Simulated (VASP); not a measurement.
A run of VASP 6.6.1:

The input INCAR:

```
SYSTEM = HCl
PREC = Accurate ; ENCUT = 520
EDIFF = 1E-7 ; ISMEAR = 0
SIGMA = 0.1 ; LREAL = .FALSE.
LASPH = .TRUE. ; NELM = 100
ALGO = Fast ; ISIF = 2
LWAVE = .FALSE. ; LCHARG = .FALSE.
GGA = PS ; NBANDS = 11
```

Contents of KPOINTS:

```
regular mesh
0
G
  6 6 6
  0 0 0
```

The input POSCAR:

```
HCl
1.0
   -2.1253690000      2.8741810000      2.1719040000
    2.1253690000     -2.8741810000      2.1719040000
    2.1253690000      2.8741810000     -2.1719040000
H Cl
1 1
Direct
    0.6865240000      0.6865240000      0.0000000000
    0.9814760000      0.9814760000      0.0000000000
```

Potentials or basis: VASP PAW PBE potentials, release 64 (H, Cl).

Launch:

```bash
$ cat potpaw_PBE.64/H/POTCAR potpaw_PBE.64/Cl/POTCAR > POTCAR
$ mpirun -np 1 vasp_std > vasp.out
```

Hardware: 1 thread of AMD EPYC 7R43 64-Core Processor (Zen 3) (shared host).

Question: How long does it take, and how much memory?

Answer: It took 49 s on 1 thread of AMD EPYC 7R43 64-Core Processor (Zen 3), on a shared host, peak memory 0.15 GiB. Counts: scf iterations 14, k points 46.
